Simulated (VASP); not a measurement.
# K2SO4 (C2/c) in VASP: electric field gradients with r2SCAN

Aim: the electric field gradients of K2SO4 with r2SCAN.

Everything below comes from runs of VASP 6.6.1. Logs are shortened: lines on timing, memory, paths and dates and some standing lists are left out, and cuts for length are marked.

## Step 1: The cell of the first run

The structure is monoclinic, space group C2/c (No. 15). Conventional cell: a = 6.030 Å, b = 9.965 Å, c = 8.030 Å, α = 90.00°, β = 90.19°, γ = 90.00°. Within 3.7 Å of K (site symmetry 2) lie 10 O at 2.80 to 3.40 Å and 3 S at 3.40 to 3.41 Å and 2 K at 3.67 Å. Within 4.2 Å of K (site symmetry -1) lie 12 O at 2.71 to 4.16 Å and 8 K at 3.67 to 4.10 Å and 6 S at 3.91 to 4.03 Å. S (site symmetry 2) has 4 O at 1.49 to 1.50 Å within 2.0 Å. O (site symmetry 1) has 1 S at 1.49 Å within 2.0 Å. Within 2.0 Å of O (site symmetry 1) lie 1 S at 1.50 Å.

## Step 2: Electric field gradients, r2SCAN

The input, POSCAR:

```
K2SO4
1.0
    3.0151860000     -4.9822770000      0.0000000000
    3.0151860000      4.9822770000      0.0000000000
   -0.0263320000      0.0000000000      8.0296850000
K S O
4 2 8
Direct
    0.6919550000      0.3080450000      0.7500000000
    0.3080450000      0.6919550000      0.2500000000
    0.0000000000      0.0000000000      0.5000000000
    0.0000000000      0.0000000000      0.0000000000
    0.3507170000      0.6492830000      0.7500000000
    0.6492830000      0.3507170000      0.2500000000
    0.2514510000      0.7225920000      0.9009830000
    0.7485490000      0.2774080000      0.0990170000
    0.7225920000      0.2514510000      0.4009830000
    0.2774080000      0.7485490000      0.5990170000
    0.2372710000      0.3590250000      0.7410000000
    0.7627290000      0.6409750000      0.2590000000
    0.3590250000      0.2372710000      0.2410000000
    0.6409750000      0.7627290000      0.7590000000
```

The input, INCAR.step1:

```
PREC     = Accurate       # precision mode
ENCUT    = 520            # plane-wave cutoff, eV
ISMEAR   = -1             # smearing method
SIGMA    = 0.02           # smearing width, eV
LREAL    = F              # projectors in reciprocal space
LASPH    = T              # aspherical terms in the spheres
NELM     = 100            # most SCF steps
NBANDS   = 61             # bands
GGA      = PE             # functional
ALGO     = Normal         # electronic algorithm
EDIFF    = 1E-4           # SCF threshold, eV
LWAVE    = T              # write WAVECAR
LCHARG   = F              # write CHGCAR
```

The input, INCAR.step2:

```
PREC     = Accurate       # precision mode
ENCUT    = 520            # plane-wave cutoff, eV
EDIFF    = 1E-8           # SCF threshold, eV
ISMEAR   = -1             # smearing method
SIGMA    = 0.02           # smearing width, eV
LREAL    = F              # projectors in reciprocal space
LASPH    = T              # aspherical terms in the spheres
NELM     = 100            # most SCF steps
ALGO     = Normal         # electronic algorithm
ISIF     = 2              # what is computed and relaxed
LWAVE    = F              # write WAVECAR
LCHARG   = F              # write CHGCAR
METAGGA  = R2SCAN         # meta-GGA
LMIXTAU  = T            
LEFG     = T            
NBANDS   = 61             # bands
ISTART   = 1
```

The input, KPOINTS:

```
Automatic mesh
0
Gamma
  5 5 3
```

Potentials or basis: VASP PAW PBE potentials, release 64 (K_sv, S, O).

Command:

```bash
$ cat potpaw_PBE.64/K_sv/POTCAR potpaw_PBE.64/S/POTCAR potpaw_PBE.64/O/POTCAR > POTCAR
$ cp INCAR.step1 INCAR
$ mpirun -np 1 vasp_std > vasp.out
$ cp INCAR.step2 INCAR
$ mpirun -np 1 vasp_std > vasp.out
```

OUTCAR:

```text
PREC = Accurate
   ENCUT = 520
   EDIFF = 1E-8
   ISMEAR = -1
   LREAL = F
   LASPH = T
   NELM = 100
   ISIF = 2
   METAGGA = R2SCAN
   ISTART = 1

 ion  position               nearest neighbor table
   1  0.692  0.308  0.750-  11 2.80  14 2.80   8 2.84   9 2.84   3 3.67   4 3.67
   2  0.308  0.692  0.250-  12 2.80  13 2.80   7 2.84  10 2.84   3 3.67   4 3.67
   3  0.000  0.000  0.500-  11 2.71  12 2.71   9 2.75  10 2.75  13 2.82  14 2.82   1 3.67   2 3.67

   4  0.000  0.000  0.000-  13 2.71  14 2.71   7 2.75   8 2.75  11 2.82  12 2.82   1 3.67   2 3.67

   5  0.351  0.649  0.750-   7 1.49  10 1.49  11 1.50  14 1.50
   6  0.649  0.351  0.250-   8 1.49   9 1.49  12 1.50  13 1.50
   7  0.251  0.723  0.901-   5 1.49   4 2.75   2 2.84
   8  0.749  0.277  0.099-   6 1.49   4 2.75   1 2.84
   9  0.723  0.251  0.401-   6 1.49   3 2.75   1 2.84
  10  0.277  0.749  0.599-   5 1.49   3 2.75   2 2.84
  11  0.237  0.359  0.741-   5 1.50   3 2.71   1 2.80   4 2.82
  12  0.763  0.641  0.259-   6 1.50   3 2.71   2 2.80   4 2.82
  13  0.359  0.237  0.241-   6 1.50   4 2.71   2 2.80   3 2.82
  14  0.641  0.763  0.759-   5 1.50   4 2.71   1 2.80   3 2.82

  LATTYP: Found a base centered monoclinic cell.
 ALAT       =     6.0303720000
 B/A-ratio  =     1.6523945786
 C/A-ratio  =     1.3315477346
 COS(beta)  =    -0.0032793140

  Lattice vectors:

 A1 = (   3.0151860000,  -4.9822770000,   0.0000000000)
 A2 = (   3.0151860000,   4.9822770000,   0.0000000000)
 A3 = (  -0.0263320000,   0.0000000000,   8.0296850000)

Analysis of symmetry for initial positions (statically):
=====================================================================
 Subroutine PRICEL returns:
 Original cell was already a primitive cell.

 Routine SETGRP: Setting up the symmetry group for a
 base centered monoclinic supercell.

 Subroutine GETGRP returns: Found  4 space group operations
 (whereof  2 operations were pure point group operations)
 out of a pool of  4 trial point group operations.

The static configuration has the point symmetry S_2 .
 The point group associated with its full space group is C_2h.

Analysis of symmetry for dynamics (positions and initial velocities):
=====================================================================
 Subroutine PRICEL returns:
 Original cell was already a primitive cell.

 Routine SETGRP: Setting up the symmetry group for a
 base centered monoclinic supercell.

 Subroutine GETGRP returns: Found  4 space group operations
 (whereof  2 operations were pure point group operations)
 out of a pool of  4 trial point group operations.

The dynamic configuration has the point symmetry S_2 .
 The point group associated with its full space group is C_2h.

 Subroutine INISYM returns: Found  4 space group operations
 (whereof  2 operations are pure point group operations),
 and found     1 'primitive' translations

----------------------------------------------------------------------------------------

                                     Primitive cell

  volume of cell :     241.2518

  direct lattice vectors                    reciprocal lattice vectors
     3.015186000 -4.982277000  0.000000000     0.165827249 -0.100355721  0.000543803
     3.015186000  4.982277000  0.000000000     0.165827249  0.100355721  0.000543803
    -0.026332000  0.000000000  8.029685000     0.000000000  0.000000000  0.124537887

  length of vectors
     5.823609767  5.823609767  8.029728176     0.193830449  0.193830449  0.124537887

  position of ions in fractional coordinates (direct lattice)
     0.691955000  0.308045000  0.750000000
     0.308045000  0.691955000  0.250000000
     1.000000000  1.000000000  0.500000000
     0.000000000  0.000000000  0.000000000
     0.350717000  0.649283000  0.750000000
     0.649283000  0.350717000  0.250000000
     0.251451000  0.722592000  0.900983000
     0.748549000  0.277408000  0.099017000
     0.722592000  0.251451000  0.400983000
     0.277408000  0.748549000  0.599017000
     0.237271000  0.359025000  0.741000000
     0.762729000  0.640975000  0.259000000
     0.359025000  0.237271000  0.241000000
     0.640975000  0.762729000  0.759000000

  ion indices of the primitive-cell ions
[... 108 lines left out ...]
  Fermi-wavevector in a.u.,A,eV,Ry     =   1.204135  2.275485 19.727637  1.449940
  Thomas-Fermi vector in A             =   2.339868
   LORBIT       =      0    0 simple, 1 ext, 2 COOP (PROOUT), +10 PAW based schemes
   METAGGA = R2SCAN    functional components
   LHFCALC =     F    Hartree Fock is set to
   AEXX    =    0.0000 exact exchange contribution
   IVDW    =     0    specifies the selected vdW correction
   LEPSILON=     F    determine dielectric tensor
   LRPA    =     F    only Hartree local field effects (RPA)
 non-spin polarized calculation
  energy-cutoff  :      520.00
  volume of cell :      241.25
 maximum number of plane-waves:      6521
 NGX is ok and might be reduce to    48
   NGX = 21   NGY = 21   NGZ = 29

 number of electron      95.9999976 magnetization

 Free energy of the ion-electron system (eV)
  ---------------------------------------------------
  ext. energy  EPLUGINS =         0.00000000
  ---------------------------------------------------
  free energy    TOTEN  =      -116.24540633 eV

  energy without entropy =     -116.24540633  energy(sigma->0) =     -116.24540633

 E-fermi :  -0.4252     XC(G=0):  -8.9582

 val. band max:       -0.9186264564   @ k =   0.0000   0.0000   0.0000
 cond. band min:       4.7357007846   @ k =   0.0000   0.0000   0.0000
 fundamental gap:      5.6543272410
 Fermi energy:        -0.4251999453

 k-point     1 :       0.0000    0.0000    0.0000
  band No.  band energies     occupation
      1     -29.7708      2.00000
      2     -29.7659      2.00000
      3     -29.5033      2.00000
      4     -29.4922      2.00000
      5     -24.3515      2.00000
      6     -24.3454      2.00000
[... 1501 lines left out ...]
     59       8.7364      0.00000
     60       8.7649      0.00000
 [bands above 60 left out]

------------------------ aborting loop because EDIFF is reached ----------------------------------------

  FORCE on cell =-STRESS in cart. coord.  units (eV):
  Direction    XX          YY          ZZ          XY          YZ          ZX
  --------------------------------------------------------------------------------------
  -------------------------------------------------------------------------------------
  Total       -4.9125136     -4.5648370     -4.5372252      0.0000000      0.0000000      0.2516826
  in kB      -32.6244999    -30.3155445    -30.1321718      0.0000000      0.0000000      1.6714498
  external PRESSURE =     -31.0240721 kB  Pullay stress =       0.0000000 kB

 VOLUME and BASIS-vectors are now :
 -----------------------------------------------------------------------------
  energy-cutoff  :      520.00
  volume of cell :      241.25
      direct lattice vectors                 reciprocal lattice vectors
     3.015186000 -4.982277000  0.000000000     0.165827249 -0.100355721  0.000543803
     3.015186000  4.982277000  0.000000000     0.165827249  0.100355721  0.000543803
    -0.026332000  0.000000000  8.029685000     0.000000000  0.000000000  0.124537887

 POSITION                                       TOTAL-FORCE (eV/Angst)
 -----------------------------------------------------------------------------------
      2.99544     -1.91275      6.02226         0.000000     -0.007285      0.000000
      3.00860      1.91275      2.00742        -0.000000      0.007285      0.000000
     -0.01317      0.00000      4.01484        -0.000000     -0.000000      0.000000
      0.00000      0.00000      0.00000        -0.000000      0.000000      0.000000
      2.99544      1.48754      6.02226        -0.000000     -0.056816      0.000000
      3.00860     -1.48754      2.00742         0.000000      0.056816      0.000000
      2.91320      2.34735      7.23461         0.106160     -0.371644     -0.480398
      3.09084     -2.34735      0.79508        -0.106160      0.371644      0.480398
      2.92636     -2.34735      3.21977         0.106160      0.371644     -0.480398
      3.07768      2.34735      4.80992        -0.106160     -0.371644      0.480398
      1.77843      0.60661      5.95000         0.483007      0.457035      0.058425
      4.22561     -0.60661      2.07969        -0.483007     -0.457035     -0.058425
      1.79160     -0.60661      1.93515         0.483007     -0.457035      0.058425
      4.21244      0.60661      6.09453        -0.483007      0.457035     -0.058425
 -----------------------------------------------------------------------------------
    total drift:                                0.000000      0.000000     -0.000000

  FREE ENERGIE OF THE ION-ELECTRON SYSTEM (eV)
  ---------------------------------------------------
  free  energy   TOTEN  =      -116.2454063293 eV

  energy  without entropy=     -116.2454063293  energy(sigma->0) =     -116.24540633

 Electric field gradients (V/A^2)
---------------------------------------------------------------------
 ion       V_xx      V_yy      V_zz      V_xy      V_xz      V_yz
---------------------------------------------------------------------
   1      11.414    -4.463    -6.950    -0.000    -3.638    -0.000
   2      11.414    -4.463    -6.950     0.000    -3.638    -0.000
   3       0.231     1.152    -1.383    -1.398    -6.980     1.340
   4       0.231     1.152    -1.383     1.398    -6.980    -1.340
   5       6.377    -0.225    -6.153    -0.000     0.941    -0.000
   6       6.377    -0.225    -6.153    -0.000     0.941    -0.000
   7     -65.217     0.336    64.880    -7.839    -8.391    99.003
   8     -65.217     0.336    64.880    -7.839    -8.391    99.003
   9     -65.217     0.336    64.880     7.839    -8.391   -99.003
  10     -65.217     0.336    64.880     7.839    -8.391   -99.003
  11      69.308     4.667   -73.975    97.746     7.426     4.649
  12      69.308     4.667   -73.975    97.746     7.426     4.649
  13      69.308     4.667   -73.975   -97.746     7.426    -4.649
  14      69.308     4.667   -73.975   -97.746     7.426    -4.649
---------------------------------------------------------------------

 Electric field gradients after diagonalization (V/A^2)
 (convention: |V_zz| > |V_xx| > |V_yy|)
----------------------------------------------------------------------
 ion       V_xx      V_yy      V_zz     asymmetry (V_yy - V_xx)/ V_zz
----------------------------------------------------------------------
   1      -7.645    -4.463    12.108       0.263
   2      -7.645    -4.463    12.108       0.263
   3       7.082     0.521    -7.603       0.863
   4       7.082     0.521    -7.603       0.863
   5      -6.223    -0.225     6.448       0.930
   6      -6.223    -0.225     6.448       0.930
   7     -71.855   -65.525   137.380       0.046
   8     -71.855   -65.525   137.380       0.046
   9     -71.855   -65.525   137.380       0.046
  10     -71.855   -65.525   137.380       0.046
  11     -74.371   -65.924   140.295       0.060
  12     -74.371   -65.924   140.295       0.060
  13     -74.371   -65.924   140.295       0.060
  14     -74.371   -65.924   140.295       0.060
----------------------------------------------------------------------

           NMR quadrupolar parameters

 Cq : quadrupolar parameter    Cq=e*Q*V_zz/h
 eta: asymmetry parameters     (V_yy - V_xx)/ V_zz
 Q  : nuclear electric quadrupole moment in mb (millibarn)
----------------------------------------------------------------------
 ion       Cq(MHz)       eta       Q (mb)
----------------------------------------------------------------------
   1       0.029       0.263       1.000
   2       0.029       0.263       1.000
   3      -0.018       0.863       1.000
   4      -0.018       0.863       1.000
   5       0.016       0.930       1.000
   6       0.016       0.930       1.000
   7       0.332       0.046       1.000
   8       0.332       0.046       1.000
   9       0.332       0.046       1.000
  10       0.332       0.046       1.000
  11       0.339       0.060       1.000
  12       0.339       0.060       1.000
  13       0.339       0.060       1.000
  14       0.339       0.060       1.000
----------------------------------------------------------------------
```

Run time: 20 min. Hardware: 1 thread of Intel Xeon 6975P-C (Granite Rapids), shared host; peak memory 0.54 GiB.

Results:

```yaml
Free_energy: -116.2454 eV
Pressure: -3.1 GPa
Largest_force: 0.668 eV/Å
Band_gap_on_the_k_mesh: 5.65 eV
Largest_electric_field_gradient_by_atom: K +12.1, -7.6 (each value once); S +6.4; O +137.4, +140.3 (each value once) V/Å²
```

Forces on the atoms (eV/Å):
```
K    0.000 -0.007  0.000
K    0.000  0.007  0.000
K    0.000  0.000  0.000
K    0.000  0.000  0.000
S    0.000 -0.057  0.000
S    0.000  0.057  0.000
O    0.106 -0.372 -0.480
O   -0.106  0.372  0.480
O    0.106  0.372 -0.480
O   -0.106 -0.372  0.480
O    0.483  0.457  0.058
O   -0.483 -0.457 -0.058
O    0.483 -0.457  0.058
O   -0.483  0.457 -0.058
```

Stress tensor (GPa, compression positive):
```
-3.26  0.00  0.17
 0.00 -3.03  0.00
 0.17  0.00 -3.01
```

Levels at points of the mesh, in eV from the valence-band top:
| k point | band 44 | band 45 | band 46 | band 47 | band 48 | band 49 | band 50 | band 51 | band 52 | band 53 |
| --- | --- | --- | --- | --- | --- | --- | --- | --- | --- | --- |
| (0.00, 0.00, 0.00) | -0.17 | -0.12 | -0.08 | -0.08 | 0.00 | 5.65 | 8.15 | 8.15 | 8.18 | 8.48 |

Electric field gradients, principal values (V/Å²):
| atom | least | middle | greatest (by size) |
| --- | --- | --- | --- |
| 1 K | -4.463 | -7.645 | 12.108 |
| 2 K | -4.463 | -7.645 | 12.108 |
| 3 K | 0.521 | 7.082 | -7.603 |
| 4 K | 0.521 | 7.082 | -7.603 |
| 5 S | -0.225 | -6.223 | 6.448 |
| 6 S | -0.225 | -6.223 | 6.448 |
| 7 O | -65.525 | -71.855 | 137.380 |
| 8 O | -65.525 | -71.855 | 137.380 |
| 9 O | -65.525 | -71.855 | 137.380 |
| 10 O | -65.525 | -71.855 | 137.380 |
| 11 O | -65.924 | -74.371 | 140.295 |
| 12 O | -65.924 | -74.371 | 140.295 |
| 13 O | -65.924 | -74.371 | 140.295 |
| 14 O | -65.924 | -74.371 | 140.295 |

Caveat: the cell stands under tension; without QUAD_EFG the Cq values of the log hold for a quadrupole moment of 1 mb, not for the nuclei; the PAW data sets were made with another functional, which shifts forces and pressure a little.
